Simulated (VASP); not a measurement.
From an unnamed-code input to VASP: TlF (strained database structure)

Unnamed-code input

```yaml
crystal:
  lattice:
    - [6.1290173949, 0.1143061744, 0.0]
    - [0.0480414685, 2.5759500519, 2.5759547048]
    - [-0.0480414685, -2.5759500519, 2.5759547048]
  atoms:
    - { symbol: Tl, position: [0.2393802062, 0.4636509442, 0.9543575721] }
    - { symbol: Tl, position: [0.7606197938, 0.9543575721, 0.4636509442] }
    - { symbol: F, position: [0.6345821109, 0.4550361064, 0.9629553773] }
    - { symbol: F, position: [0.3654178891, 0.9629553773, 0.4550361064] }
kpoints:
  mp_grid: { grid: [4, 8, 8] }
  band_path:
    path:
      - [0.0, 0.0, 0.0]
      - [0.0, 0.0, 0.5]
      - [0.0, 0.5, 0.5000009031]
      - [0.5, 0.0, 0.0]
      - [0.5, 0.0, 0.5]
      - [0.5, 0.5, 0.5000009031]
      - [0.5, 0.0, 0.4]
      - [0.057292, 0.234375, -0.234375]
      - [-0.494792, 0.0, 0.427083]
    npoints: 1
hamiltonian:
  xc: pbe
scf:
  occupations: { method: fermi_dirac, width: 0.02 }
  n_extra_bands: 5
output:
  forces: true
  stress: true
  eigenvalues: true
```

Problem. Which VASP files do the same job?

Solution. 

INCAR

```
LELF = .TRUE.
SIGMA = 0.02
LREAL = .FALSE.
LASPH = .TRUE.
EDIFF = 1E-7
NELM = 120
GGA = PE
LCHARG = .TRUE.
LWAVE = .FALSE.
ISMEAR = -1
NSW = 0
NBANDS = 28
ISIF = 2
PREC = Accurate
ENCUT = 520
IBRION = -1
```

KPOINTS

```
KPOINTS created by Atomic Simulation Environment
0
Gamma
4 8 8
0 0 0
```

KPOINTS_OPT

```
special points
9
Reciprocal
0.0000000000 0.0000000000 0.0000000000 1
0.0000000000 0.0000000000 0.5000000000 1
0.0000000000 0.5000000000 0.5000009031 1
0.5000000000 0.0000000000 0.0000000000 1
0.5000000000 0.0000000000 0.5000000000 1
0.5000000000 0.5000000000 0.5000009031 1
0.5000000000 0.0000000000 0.4000000000 1
0.0572920000 0.2343750000 -0.2343750000 1
-0.4947920000 0.0000000000 0.4270830000 1
```

POSCAR

```
Tl F
 1.0000000000000000
     6.1290173949000000    0.1143061744000000    0.0000000000000000
     0.0480414685000000    2.5759500519000000    2.5759547048000000
    -0.0480414685000000   -2.5759500519000000    2.5759547048000000
 Tl  F
   2   2
Cartesian
  1.4435911809280910 -1.2366731280905192  3.6527257089177696
  4.6854262139719092  1.3509793024905190  3.6527257089177700
  3.8649636083891630 -1.2358380188088676  3.6526818338950293
  2.2640537865108370  1.3501441932088669  3.6526818338950293
```

VASP ran with the recommended PBE PAW datasets (40 valence electrons in the cell). Other inputs would serve too.

```tsv
	unnamed code	VASP
gap between bands v and c	2.73 eV	2.73 eV
least direct gap	2.89 eV	2.89 eV
pressure	4.0 GPa	3.8 GPa
largest force	0.20 eV/Å	0.22 eV/Å
```

Datasets and cutoffs are each program's own. VASP's cell holds 40 valence electrons and the unnamed code's 40. The unnamed code's stress includes a Pulay correction; VASP's doesn't.

Time and hardware: the PBE single point behind this (4 atoms in its input) took 2 min of wall time on one MPI rank of Intel Xeon Platinum 8488C. Launch command: `mpirun -np 1 vasp_std`. The host was shared with other jobs, which can slow a run.
